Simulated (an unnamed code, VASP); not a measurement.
Lu2Se3: VASP beside the unnamed code

Contents of INCAR:

```
SYSTEM = Lu2Se3
PREC = Accurate
ENCUT = 520
EDIFF = 1E-6
ISMEAR = 0
SIGMA = 0.02
LREAL = .FALSE.
LASPH = .TRUE.
NELM = 100
ALGO = Normal
ISIF = 2
LWAVE = .FALSE.
LCHARG = .TRUE.
GGA = PE
LELF = .TRUE.
LVHAR = .TRUE.
NBANDS = 42
```

File KPOINTS:

```
Automatic mesh
0
G
  9 9 4
  0 0 0
```

The input POSCAR:

```
Lu2Se3
1.0
    4.0505805696      0.0000000000      0.0000000000
   -2.0252902848      3.5079056734      0.0000000000
    0.0000000000      0.0000000000     10.6052011750
Lu Se
2 3
Direct
    0.6666666667      0.3333333333      0.1751875143
    0.3333333333      0.6666666667      0.8248124857
    0.6666666667      0.3333333333      0.6959861748
    0.3333333333      0.6666666667      0.3040138252
    0.0000000000      0.0000000000      0.0000000000
```

Input for the unnamed code:

```yaml
crystal:
  lattice:
    - [4.0505805696, 0.0, 0.0]
    - [-2.0252902848, 3.5079056734, 0.0]
    - [0.0, 0.0, 10.605201175]
  atoms:
    - { symbol: Lu, position: [0.6666666667, 0.3333333333, 0.1751875143] }
    - { symbol: Lu, position: [0.3333333333, 0.6666666667, 0.8248124857] }
    - { symbol: Se, position: [0.6666666667, 0.3333333333, 0.6959861748] }
    - { symbol: Se, position: [0.3333333333, 0.6666666667, 0.3040138252] }
    - { symbol: Se, position: [0.0, 0.0, 0.0] }
basis:
  ecutwfc: 420
kpoints:
  mp_grid: { grid: [9, 9, 4] }
  band_path:
    path:
      - [[0.0, 0.0, 0.0], [0.5, 0.0, 0.0], [0.33333333, 0.33333333, 0.0], [0.0, 0.0, 0.0], [0.0, 0.0, 0.5], [0.5, 0.0, 0.5], [0.33333333, 0.33333333, 0.5], [0.0, 0.0, 0.5]]
      - [[0.5, 0.0, 0.5], [0.5, 0.0, 0.0]]
      - [[0.33333333, 0.33333333, 0.5], [0.33333333, 0.33333333, 0.0]]
    npoints: 14
hamiltonian:
  xc: pbe
scf:
  occupations: { method: gaussian, width: 0.02 }
  n_extra_bands: 12
output:
  forces: true
  stress: true
  eigenvalues: true
  populations: true
  dos: { projected: true, de: 0.02, nscf_kmesh: { grid: [14, 14, 6] } }
  bader: true
  write_density: true
  write_potential: true
  elf: true
  volumetric_format: npy
```

Alike in both runs: task single point; functional PBE; k mesh 9 × 9 × 4; occupations gaussian, width 0.02 eV; no spin polarisation.

|  | VASP | unnamed code |
| --- | --- | --- |
| version | VASP 6.6.1 | unnamed code |
| potentials or method | VASP PAW PBE potentials, release 64 (Lu, Se), cutoff 520 eV | scalar-relativistic, plane waves, PAW |
| valence electrons in the cell | 68 | 98 |

```tsv
	VASP	unnamed code	unnamed code less VASP
gap on the k mesh at the Fermi level (eV)	1.93	1.94	+0.006
least direct gap on the mesh (eV)	2.55	2.55	+0.005
pressure (GPa)	0.2	0.0	-0.20
rms of the force components (eV/Å)	0.018	0.000	-0.0173
```

Atom by atom the forces differ by 0.017 eV/Å (rms over components). With one functional, cell and mesh, what is left measures potentials, basis and numerics. VASP's potentials hold 68 valence electrons a cell and the unnamed code's 98, so a difference there can come from the potentials and not from the codes.

Neither program's run includes spin-orbit coupling.

Run times:

|  | VASP | unnamed code |
| --- | --- | --- |
| wall time | not given | 103 s |
| run on | 1 core | 1 thread |
| processor | Intel Xeon Platinum 8488C (Sapphire Rapids) | Intel Xeon Platinum 8488C (Sapphire Rapids) |
| launch command | `mpirun -np 1 vasp_std > vasp.out` | `dft run input.yaml --threads 1 --pin off --max-ram 2560MiB --backend cpu --events-out ev --progress --plain --runs-dir out` |

Each run was timed once on a shared host, so it is rough. A run may also have computed things that aren't shown. The unnamed code was a development build. These times show the scale of the cost.
